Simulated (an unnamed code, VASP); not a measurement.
# GaGeTe in two plane-wave programs

Wanted: the spread between two codes on one cell, functional and k mesh. The cell is taken from a series of runs on this material, whose earlier steps may have relaxed, scaled, displaced or heated it; both programs get it as it stands.

Method: plane waves, with VASP 6.6.1 beside it; PBE0, in the unnamed code.

### 1. Set-up

The cell holds 6 atoms: 2 Te, 2 Ga and 2 Ge. Its edges and angles: a = 4.072 Å, b = 4.072 Å, c = 39.700 Å, α = 90.0°, β = 90.0°, γ = 120.0°. It derives from GaGeTe. Vacuum lies along c.

### 2. VASP: single point, PBE0

With cell and atoms fixed, the geometry can't cause a difference; cores, projectors, grids and the points listed under the comparison can.

Lines of VASP's logs that name or quote its potential files are left out.

The run reads the wave functions of an earlier VASP run, which isn't shown here.

INCAR

```
SYSTEM = GaGeTe
PREC = Accurate
ENCUT = 410
EDIFF = 1E-06
NELM = 100
ISMEAR = 0
SIGMA = 0.01
LREAL = .FALSE.
ALGO = Normal
LHFCALC = .TRUE.
AEXX = 0.25
GGA = PE
LASPH = .TRUE.
NBANDS = 40
PRECFOCK = Fast
LORBIT = 11
LWAVE = .FALSE.
LCHARG = .FALSE.
ISIF = 2
LDIPOL = .TRUE.
IDIPOL = 3
DIPOL = 0.5 0.5 0.5
LVHAR = .TRUE.
```

POSCAR

```
GaGeTe
1.0
    4.0721207881      0.0000000000      0.0000000000
   -2.0360603941      3.5265600498      0.0000000000
    0.0000000000      0.0000000000     39.7000000000
Te Ga Ge
2 2 2
Direct
    0.8863649167      0.7727298333      0.3962389350
    0.8863649167      0.7727298333      0.6037610650
    0.2196982500      0.4393965000      0.4283536047
    0.5530315833      0.1060631667      0.5716463953
    0.2196982500      0.4393965000      0.4898808998
    0.5530315833      0.1060631667      0.5101191002
```

KPOINTS

```
Automatic mesh
0
Gamma
3 3 1
0 0 0
```

The projector-augmented-wave data sets are Te, Ga_d and Ge_d (PBE family, release 64).

Run with:

```
export OMP_NUM_THREADS=3
mpirun -np 1 vasp_std
```

Numbers of over 12 decimals in the logs are rounded to 6 here.

Log:

```text
[banner, memory and clock lines left out]
running    1 mpi-ranks, on    1 nodes
 distrk:  each k-point on    1 cores,    1 groups
 distr:  one band on    1 cores,    1 groups
 Offloading initialized ...    1 GPUs detected
 POSCAR found type information on POSCAR TeGaGe
 POSCAR found :  3 types and       6 ions
 LDA part: xc-table for (Slater+PW92), standard interpolation
 found WAVECAR, reading the header
 POSCAR, INCAR and KPOINTS ok, starting setup
 FFT: planning ... GRIDC
 FFT: planning ... GRID_SOFT
 FFT: planning ... GRID
 reading WAVECAR
 the WAVECAR file was read successfully
 initial charge from wavefunction
 entering main loop
       N       E                     dE             d eps       ncg     rms          rms(c)
DAV:   1    -0.289890359755E+02   -0.28989E+02   -0.38256E+00   352   0.205E+01    0.152E+01
DAV:   2    -0.290101939957E+02   -0.21158E-01   -0.23360E-01   288   0.410E+00    0.101E+01
DAV:   3    -0.290059656278E+02    0.42284E-02   -0.32496E-02   328   0.169E+00    0.641E+00
DAV:   4    -0.290048505139E+02    0.11151E-02   -0.42291E-03   312   0.565E-01    0.395E+00
DAV:   5    -0.290046098940E+02    0.24062E-03   -0.83130E-04   312   0.174E-01    0.242E+00
DAV:   6    -0.290045378094E+02    0.72085E-04   -0.13002E-04   296   0.697E-02    0.148E+00
DAV:   7    -0.290045043767E+02    0.33433E-04   -0.28141E-05   304   0.344E-02    0.898E-01
DAV:   8    -0.290044978832E+02    0.64935E-05   -0.15596E-05   256   0.176E-02    0.549E-01
DAV:   9    -0.290045002096E+02   -0.23264E-05   -0.51297E-06   272   0.105E-02    0.338E-01
DAV:  10    -0.290045038941E+02   -0.36845E-05   -0.10295E-06   192   0.659E-03    0.204E-01
DAV:  11    -0.290045073600E+02   -0.34659E-05   -0.66543E-07   200   0.546E-03    0.124E-01
DAV:  12    -0.290045106513E+02   -0.32912E-05   -0.37868E-07   192   0.433E-03    0.755E-02
DAV:  13    -0.290045133731E+02   -0.27218E-05   -0.25510E-07   192   0.347E-03    0.463E-02
DAV:  14    -0.290045158053E+02   -0.24322E-05   -0.14940E-07   192   0.270E-03    0.285E-02
DAV:  15    -0.290045177280E+02   -0.19226E-05   -0.10419E-07   192   0.207E-03    0.178E-02
DAV:  16    -0.290045194078E+02   -0.16798E-05   -0.71164E-08   192   0.162E-03    0.112E-02
DAV:  17    -0.290045207751E+02   -0.13674E-05   -0.53495E-08   192   0.124E-03    0.730E-03
DAV:  18    -0.290045219954E+02   -0.12203E-05   -0.41874E-08   192   0.101E-03    0.484E-03
DAV:  19    -0.290045229336E+02   -0.93821E-06   -0.32664E-08   192   0.809E-04
   1 F= -.29004523E+02 E0= -.29004523E+02  d E =-.712809E-16
```

From OUTCAR (step 2):

```text
ion  position               nearest neighbor table
   1  0.886  0.773  0.396-   3 2.67   3 2.67   3 2.67
   2  0.886  0.773  0.604-   4 2.67   4 2.67   4 2.67
   3  0.220  0.439  0.428-   5 2.44   1 2.67   1 2.67   1 2.67
   4  0.553  0.106  0.572-   6 2.44   2 2.67   2 2.67   2 2.67
   5  0.220  0.439  0.490-   3 2.44   6 2.48   6 2.48   6 2.48
   6  0.553  0.106  0.510-   4 2.44   5 2.48   5 2.48   5 2.48

  LATTYP: Found a hexagonal cell.
 ALAT       =     4.0721207881
 C/A-ratio  =     9.7492196489

 Subroutine GETGRP returns: Found 12 space group operations
 (whereof  2 operations were pure point group operations)

The static configuration has the point symmetry C_1h.
 The point group associated with its full space group is D_3d.

 Found      3 irreducible k-points:

   k-points           NKPTS =      3   k-points in BZ     NKDIM =      9   number of bands    NBANDS=     40

   dimension x,y,z NGX =    28 NGY =   28 NGZ =  270
   dimension x,y,z NGXF=    56 NGYF=   56 NGZF=  540

   ENCUT  =  410.0 eV  30.13 Ry    5.49 a.u.   6.72  6.72 65.54*2*pi/ulx,y,z

   NELECT =      66.0000    total number of electrons

 k-points in reciprocal lattice and weights: Automatic mesh
   0.00000000  0.00000000  0.00000000       0.111
   0.33333333  0.00000000  0.00000000       0.667
   0.33333333  0.33333333  0.00000000       0.222

  exchange ACFDT corr.  =         0.00000000  see jH, gK, PRB 81, 115126

 dipolmoment           0.000000      0.000000     -0.000016 electrons x Angstroem

 average (electrostatic) potential at core
       1 -92.0322       2 -92.0322       3 -65.2527       4 -65.2528       5 -73.4685
       6 -73.4685

 E-fermi :  -2.9290

 k-point     1 :       0.0000    0.0000    0.0000
  band No.  band energies     occupation
    ...
     29      -3.7529      2.00000
     30      -3.7529      2.00000
     31      -3.1886      2.00000
     32      -3.1886      2.00000
     33      -2.9836      2.00000
     34      -0.6643      0.00000
     35      -0.1325      0.00000
     36       0.5232      0.00000
     37       1.6489      0.00000
     38       1.6489      0.00000
    ...

 k-point     2 :       0.3333    0.0000    0.0000
  band No.  band energies     occupation
    ...
     29      -5.1447      2.00000
     30      -4.9335      2.00000
     31      -4.8967      2.00000
     32      -4.2933      2.00000
     33      -3.8328      2.00000
     34      -0.2907      0.00000
     35       0.2297      0.00000
     36       0.6812      0.00000
     37       1.0811      0.00000
     38       2.4430      0.00000
    ...

 k-point     3 :       0.3333    0.3333    0.0000
  band No.  band energies     occupation
    ...
     29      -6.8721      2.00000
     30      -5.1948      2.00000
     31      -5.1948      2.00000
     32      -5.1840      2.00000
     33      -4.8233      2.00000
     34       0.4320      0.00000
     35       0.4320      0.00000
     36       1.6656      0.00000
     37       2.1857      0.00000
     38       2.1857      0.00000
    ...

  Total        1.0647224      1.0647224     -1.8174427     -0.0000000      0.0000000     -0.0000000
  in kB        2.9921580      2.9921580     -5.1075058     -0.0000000      0.0000000     -0.0000000
  external PRESSURE =       0.2922701 kB  Pullay stress =       0.0000000 kB

  energy-cutoff  :      410.00
  volume of cell :      570.11
      direct lattice vectors                 reciprocal lattice vectors
     4.072120788  0.000000000  0.000000000     0.245572283  0.141781224 -0.000000000
    -2.036060394  3.526560050  0.000000000     0.000000000  0.283562448  0.000000000
     0.000000000  0.000000000 39.700000000     0.000000000 -0.000000000  0.025188917

 POSITION                                       TOTAL-FORCE (eV/Angst)
 -----------------------------------------------------------------------------------
      2.03606      2.72508     15.73069        -0.000000      0.000000      0.263953
      2.03606      2.72508     23.96931        -0.000000      0.000000     -0.263953
     -0.00000      1.54956     17.00564        -0.000000     -0.000000     -0.135081
      2.03606      0.37404     22.69436         0.000000      0.000000      0.135081
     -0.00000      1.54956     19.44827         0.000000      0.000000      0.067410
      2.03606      0.37404     20.25173        -0.000000      0.000000     -0.067410
 -----------------------------------------------------------------------------------
    total drift:                               -0.000007      0.000012     -0.000403

  FREE ENERGIE OF THE ION-ELECTRON SYSTEM (eV)
  ---------------------------------------------------
  free  energy   TOTEN  =       -29.0045229336 eV

  energy  without entropy=      -29.0045229336  energy(sigma->0) =      -29.00452293

 vacuum level on the upper side and lower side of the slab         2.660         2.660

 total charge
# of ion       s       p       d       tot
------------------------------------------
    1        1.327   2.199   0.026   3.552
    2        1.327   2.199   0.026   3.552
    3        0.863   0.723   9.992  11.577
    4        0.863   0.723   9.992  11.577
    5        1.092   1.293  10.017  12.402
    6        1.092   1.293  10.017  12.402
--------------------------------------------------
tot          6.564   8.428  40.070  55.063
```

The gap is read on the k-mesh alone, so it is an upper bound where the band edges lie off the mesh. The k-mesh is coarse for unscreened exact exchange, which converges slowly with it.

### 3. The unnamed code: single point, PBE0

The unnamed code runs on its PAW soft_1 files.

The same cell, functional and mesh now go to the unnamed code, which takes its cutoff from its data sets.

input.yaml

```yaml
crystal:
  lattice:
    - [4.0721207881, 0.0, 0.0]
    - [-2.0360603941, 3.5265600498, 0.0]
    - [0.0, 0.0, 39.7]
  atoms:
    - { symbol: Te, position: [0.8863649167, 0.7727298333, 0.396238935] }
    - { symbol: Ga, position: [0.21969825, 0.4393965, 0.4283536047] }
    - { symbol: Ge, position: [0.21969825, 0.4393965, 0.4898808998] }
    - { symbol: Ge, position: [0.5530315833, 0.1060631667, 0.5101191002] }
    - { symbol: Ga, position: [0.5530315833, 0.1060631667, 0.5716463953] }
    - { symbol: Te, position: [0.8863649167, 0.7727298333, 0.603761065] }
  periodic: [true, true, false]
kpoints:
  mp_grid: { grid: [3, 3, 1] }
  band_path:
    path:
      - [0.0, 0.0, 0.0]
      - [0.5, 0.0, 0.0]
      - [0.3333333333, 0.3333333333, 0.0]
      - [0.1, 0.0, 0.0]
    npoints: 1
hamiltonian:
  xc: pbe0
  pseudopotentials: { kind: paw, paw: { folder: soft_1 } }
scf:
  occupations: { method: fixed }
  n_extra_bands: 6
output:
  eigenvalues: true
  write_density: true
  write_potential: true
  elf: true
  volumetric_format: npy
```

Run with:

```
dft run input.yaml --threads 4 --pin off --max-ram 17510MiB --backend cpu --events-out ev --progress --plain --runs-dir out
```

Log:

```text
scf.n_extra_bands = 6 over 43 filled bands (N_el = 86.0): the run solves 49 bands
Engine: dft, aarch64-unknown-linux-gnu
Pseudopotentials: kind: paw
Pseudopotential: Te, paw, valence charge 16, recommended cutoff 420 eV (normal), soft_1/Te.paw
Pseudopotential: Ga, paw, valence charge 13, recommended cutoff 420 eV (normal), soft_1/Ga.paw
Pseudopotential: Ge, paw, valence charge 14, recommended cutoff 420 eV (normal), soft_1/Ge.paw
Functional definition: PBE0
  parameter a = 0.25
  parameter kappa = 0.804
  parameter beta = 0.066725
  exchange = (1 - a)*pbe_x(kappa = kappa, mu = beta*pi^2/3) + a*exact_x
  correlation = pbe_c(beta = beta)
davidson cushion auto → on  (no smearing: the cushion is to keep the highest requested band from converging to the state above it; pin scf.eigensolver.cushion to override)
Crystal: 6 atoms, lattice volume = 570.115 Å³
Basis set: ecut = 420 eV, 11125 PW (Γ)
Bands: 49, of which v1, the nominal top of the filled ones, is band 43 counted from 1 (42 counted from 0)
Symmetry: 12 space group operations
Space group: P-3m1 (ITA 164), of the structure as read, at distance tolerance 8.3e-5 Å
k-points: 3 of 9
Non-local potential: Te, projectors of the file, l = 0: 2, l = 1: 2, l = 2: 2, l = 3: 1
Non-local potential: Ga, projectors of the file, l = 0: 2, l = 1: 2, l = 2: 3, l = 3: 1
Non-local potential: Ge, projectors of the file, l = 0: 2, l = 1: 2, l = 2: 3, l = 3: 1
PAW form: soft (Blöchl's): semilocal exchange-correlation on the pseudo side does not see the compensation charge
PAW frozen core: Te, regenerated for the run's functional, and the local potential with it (the file was generated under x = pbe(κ = 0.804, μ = 0.219515), c = pbe(β = 0.066725))
PAW frozen core: Ga, regenerated for the run's functional, and the local potential with it (the file was generated under x = pbe(κ = 0.804, μ = 0.219515), c = pbe(β = 0.066725))
PAW frozen core: Ge, regenerated for the run's functional, and the local potential with it (the file was generated under x = pbe(κ = 0.804, μ = 0.219515), c = pbe(β = 0.066725))
PAW one-centre angular grid: Te, 590 points (default); XC on 64 Gauss nodes
PAW one-centre angular grid: Ga, 590 points (default); XC on 64 Gauss nodes
PAW one-centre angular grid: Ge, 590 points (default); XC on 64 Gauss nodes
Initial density: superposition of atomic densities (neutral atoms: chi_scale 0, normalization atom)
Initial wavefunctions: pseudopotential atomic-orbital guess
Functional: x = pbe(κ = 0.804, μ = 0.219515), c = pbe(β = 0.066725), warm-up for x = 0.75 pbe(κ = 0.804, μ = 0.219515) + 0.25 exact, c = pbe(β = 0.066725)
iter 1 solved again at ethr=2.03e-3 eV; its pass at ethr=1.00e-1 eV (dr2=1.74e0 eV) is discarded
SCF iter   1: F=—  HF=-30116.981562 eV  |F-HF|=—  |Δ(HF+E_count)|=         —  Δρ=1.68e-2  dr2=1.91e0  ethr=2.03e-3  ⟨swp⟩=5.7  Hψ=828  notcnv=0
preconditioner: auto → none  [insulator: Δε(μ)=0.524 eV  Ē_g=11.696 eV  n_scr=90 (ndim 8)  ℏωp=10.5 eV  f_vac=0.693]
SCF iter   2: F=—  HF=-30117.158407 eV  |F-HF|=—  |Δ(HF+E_count)|=   1.77e-1  Δρ=9.48e-3  dr2=3.14e0  ethr=2.03e-3  ⟨swp⟩=6.0  Hψ=388  notcnv=0
SCF iter   3: F=—  HF=-30117.021593 eV  |F-HF|=—  |Δ(HF+E_count)|=   1.37e-1  Δρ=8.33e-3  dr2=2.24e0  ethr=2.03e-3  ⟨swp⟩=4.7  Hψ=375  notcnv=0
SCF iter   4: F=—  HF=-30116.772882 eV  |F-HF|=—  |Δ(HF+E_count)|=   2.49e-1  Δρ=3.85e-3  dr2=1.96e-1  ethr=2.03e-3  ⟨swp⟩=3.3  Hψ=334  notcnv=0
iter 5 solved again at ethr=8.01e-6 eV; its pass at ethr=2.28e-4 eV (dr2=6.89e-3 eV) is discarded
SCF iter   5: F=—  HF=-30116.759795 eV  |F-HF|=—  |Δ(HF+E_count)|=   1.31e-2  Δρ=1.23e-3  dr2=6.53e-3  ethr=8.01e-6  ⟨swp⟩=4.0  Hψ=786  notcnv=0
SCF iter   6: F=—  HF=-30116.760771 eV  |F-HF|=—  |Δ(HF+E_count)|=   9.76e-4  Δρ=2.87e-4  dr2=1.17e-3  ethr=7.59e-6  ⟨swp⟩=3.0  Hψ=358  notcnv=0
SCF iter   7: F=—  HF=-30116.760437 eV  |F-HF|=—  |Δ(HF+E_count)|=   3.34e-4  Δρ=1.05e-4  dr2=2.14e-4  ethr=1.36e-6  ⟨swp⟩=4.0  Hψ=385  notcnv=0
SCF iter   8: F=-30116.760396 eV  HF=-30116.760401 eV  |F-HF|=5.01e-6  |Δ(HF+E_count)|=   3.55e-5  Δρ=3.24e-5  dr2=7.42e-6  ethr=2.49e-7  ⟨swp⟩=4.3  Hψ=450  notcnv=0
SCF 1 stopped early in 8 iterations: F = -30116.760396 eV  dr2 = 7.42e-6
  greatest PAW one-centre occupation: 0.998 electrons in one spin orbital (limit 2), on the Ge atom at site 3 (counted from 0), in its partial waves of l = 2
Initial density: handed on by an earlier stage of this run
Initial wavefunctions: those handed on with the density
Functional: x = 0.75 pbe(κ = 0.804, μ = 0.219515) + 0.25 exact, c = pbe(β = 0.066725)
Frozen-core exchange: fock
SCF iter   1: F=—  HF=-30126.932378 eV  |F-HF|=—  |Δ(HF+E_count)|=         —  Δρ=5.78e-3  dr2=7.84e-2  ethr=8.63e-8  ⟨swp⟩=14.3  Hψ=1011  notcnv=1
preconditioner: auto → none  [insulator: Δε(μ)=2.242 eV  Ē_g=14.991 eV  n_scr=90 (ndim 8)  ℏωp=10.5 eV  f_vac=0.698]
SCF iter   2: F=—  HF=-30126.894840 eV  |F-HF|=—  |Δ(HF+E_count)|=   3.75e-2  Δρ=8.04e-4  dr2=9.90e-3  ethr=8.63e-8  ⟨swp⟩=8.0  Hψ=818  notcnv=0
SCF iter   3: F=—  HF=-30126.931486 eV  |F-HF|=—  |Δ(HF+E_count)|=   3.66e-2  Δρ=1.05e-3  dr2=3.16e-3  ethr=8.63e-8  ⟨swp⟩=7.7  Hψ=743  notcnv=0  defer=2
SCF iter   4: F=—  HF=-30126.930918 eV  |F-HF|=—  |Δ(HF+E_count)|=   5.69e-4  Δρ=2.88e-4  dr2=5.04e-4  ethr=8.63e-8  ⟨swp⟩=5.3  Hψ=538  notcnv=0  defer=1
SCF iter   5: F=—  HF=-30126.932391 eV  |F-HF|=—  |Δ(HF+E_count)|=   1.47e-3  Δρ=1.70e-4  dr2=1.14e-4  ethr=8.63e-8  ⟨swp⟩=5.7  Hψ=572  notcnv=0  defer=1
SCF iter   6: F=-30126.932359 eV  HF=-30126.932359 eV  |F-HF|=4.44e-7  |Δ(HF+E_count)|=   3.19e-5  Δρ=1.93e-5  dr2=2.14e-5  ethr=8.63e-8  ⟨swp⟩=3.7  Hψ=395  notcnv=0
SCF 2 stopped early in 6 iterations: F = -30126.932359 eV  dr2 = 2.14e-5
hybrid outer 1: dexx = +4.632e-2 eV, tail = 2.42e-4 eV
Frozen-core exchange: fock
SCF iter   1: F=—  HF=-30126.932370 eV  |F-HF|=—  |Δ(HF+E_count)|=         —  Δρ=4.38e-5  dr2=1.14e-5  ethr=1.41e-6  ⟨swp⟩=4.7  Hψ=348  notcnv=0
preconditioner: auto → none  [insulator: Δε(μ)=2.319 eV  Ē_g=14.886 eV  n_scr=90 (ndim 8)  ℏωp=10.5 eV  f_vac=0.698]
SCF iter   2: F=—  HF=-30126.932383 eV  |F-HF|=—  |Δ(HF+E_count)|=   1.34e-5  Δρ=2.13e-5  dr2=5.34e-6  ethr=1.15e-8  ⟨swp⟩=5.3  Hψ=524  notcnv=0  defer=1
SCF iter   3: F=—  HF=-30126.932382 eV  |F-HF|=—  |Δ(HF+E_count)|=   1.34e-6  Δρ=7.58e-6  dr2=6.59e-7  ethr=5.49e-9  ⟨swp⟩=3.0  Hψ=340  notcnv=0
SCF iter   4: F=-30126.932383 eV  HF=-30126.932383 eV  |F-HF|=6.08e-8  |Δ(HF+E_count)|=   1.14e-6  Δρ=3.31e-6  dr2=8.26e-8  ethr=5.98e-10  ⟨swp⟩=5.3  Hψ=427  notcnv=0  defer=1
SCF 3 converged in 4 iterations: F = -30126.932383 eV  dr2 = 8.26e-8
hybrid outer 2: dexx = +1.178e-5 eV, tail = 4.69e-7 eV, Δε = 6.22e-3 eV (about 3.70e-4 eV left of the loop's levels)
the search or the solves at the SCF's close seem to have found levels that the self-consistency loop had missed (the run counts 1). By its estimate they hold under 1e-12 electrons; where the run keeps them, the occupations were computed again with them
NSCF: frozen V_eff on 4 k-points
WARN: The output density's exchange-correlation potential varies sharply where the density is thin. Do not read a vacuum level from v_tot or v_xc, or from such a field of the output density. On a cell that repeats whose density bears no net charge and no dipole along the vacuum's axis use v_es (v_loc + v_h of the components); under efield.dipole_correction with no amplitude use v_es + v_field, which holds any externa [...]
hybrid SCF converged: 2 outer / 10 inner (+8 warm-up), last move |dexx| = 1.18e-5 eV, tail = 4.69e-7 eV
Stability not checked: this state was not tested for a lower state beside it, because the functional holds exact exchange (a hybrid, or Hartree-Fock), whose exchange loop this test does not read (fock_operator; see scf.lower_state_search)
Free energy (F): -30126.932383 eV
Frozen-core exchange: fock
Harris-Foulkes:  -30126.932383 eV  (|F-HF|=6.08e-8)
Internal energy: -30126.932383 eV  (E = F + TS)
E sigma→0 (E₀):  -30126.932383 eV
Fermi energy:    -5.703659 eV
--- Per-component energies (eV) ---
  E_band       = -2296.709401
  E_kinetic    = 748.927409
  E_local      = -312387.127370  (includes V_loc(G=0)·N_el)
  E_nonlocal   = 382.028065
  E_hartree    = 155929.953428
  E_xc         = -393.822217
  E_vxc        = -341.097414  (∫ρ·V_xc dr)
  E_exx        = -331.077164  (= α·E_x^exact, valence–valence)
  E_paw        = -17157.636979  (= ΣΔE_a)
  E_vpaw       = -1897.259668  (= ΣTr[D̂ρ^β])
  E_aug_tail   = -0.000192  (compensation charges beyond the density's cutoff)
  E_ewald      = 143082.842888
  E_core_change = -1.020250  (= ΣΔE_core)
  E_smearing   = -0.000000  (= −TS)
  E_closure    = -0.000000  (closes the sum)
  Σ components = -30126.932383   (vs F -30126.932383, Δ=7.28e-12)
--- Band table (eV) ---
  k-point 0: bands = [... 39 lower, -6.4040, -5.8586, -5.8586, -5.7037, -3.3823, -2.7399, -2.1054, -1.0716, ... 2 higher]
  k-point 1: bands = [... 39 lower, -7.6287, -7.5543, -6.9684, -6.5441, -2.9647, -2.4827, -2.0095, -1.6086, ... 2 higher]
  k-point 2: bands = [... 39 lower, -7.9029, -7.9029, -7.8565, -7.5040, -2.2585, -2.2585, -1.0188, -0.5151, ... 2 higher]
  the weakly bound empty levels are not read free of the cell's end (exact_exchange)
```

The job ended after 2.2 min (4 threads of Arm Neoverse V1, shared host; peak memory 4.9 GiB).

The column dr2 measures how far the density is from self-consistency, as an energy; F and HF (Harris–Foulkes) agree once it is small.

### 4. Side by side

Known differences besides the potentials themselves: exact exchange at q = 0 is treated differently, which shows on coarse meshes; VASP keeps PBE cores, the unnamed code makes them for the functional; fixed occupations in the unnamed code, narrow Gaussian smearing in VASP; the unnamed code cuts the interaction across the vacuum, VASP repeats the sheet with a dipole correction (LDIPOL); the data sets hold 86 valence electrons in the unnamed code (on its PAW soft_1 files) and 66 in VASP; the cutoff is 420 eV in the unnamed code and 410 eV in VASP; VASP takes a coarser grid for exact exchange (PRECFOCK = Fast). Total energies have different zeros and are not compared.

The two programs side by side:

| quantity | unnamed code | VASP | difference |
| --- | --- | --- | --- |
| gap on the k mesh (eV) | 2.321 | 2.319 | +0.002 |

A gap on the mesh is an upper bound, since the band edges may lie between its points. Where the cell holds vacuum, a pressure given here is an average over it and none of the material.

### 5. Summary of results

| Item | Value |
| --- | --- |
| difference in gap on the k mesh (single point, PBE0) | 0.0021 eV |

In words: The difference in gap on the k mesh is 0.0021 eV (single point, PBE0), within the 0.08 eV picked in this series as the mark of a large difference. The data sets hold unlike numbers of valence electrons (86 in the unnamed code and 66 in VASP), so part of the differences may come from the potentials. How closely two codes agree says nothing of how well the functional describes the real material.

[Lines on the potential files, build, host, timing and source positions are cut from VASP's logs without a mark.]

[Logs are printed without paths, hosts, clocks, repeated set-up lines and the standing remarks that a program may print on its own settings, such as how far it seeks lower states.]

[Hosts, paths, dates, database ids (printed as entryN), source tags and the programs' standing remarks are cut or masked in the printed files.]

[VASP runs that did not converge can be left out without a line of their own.]
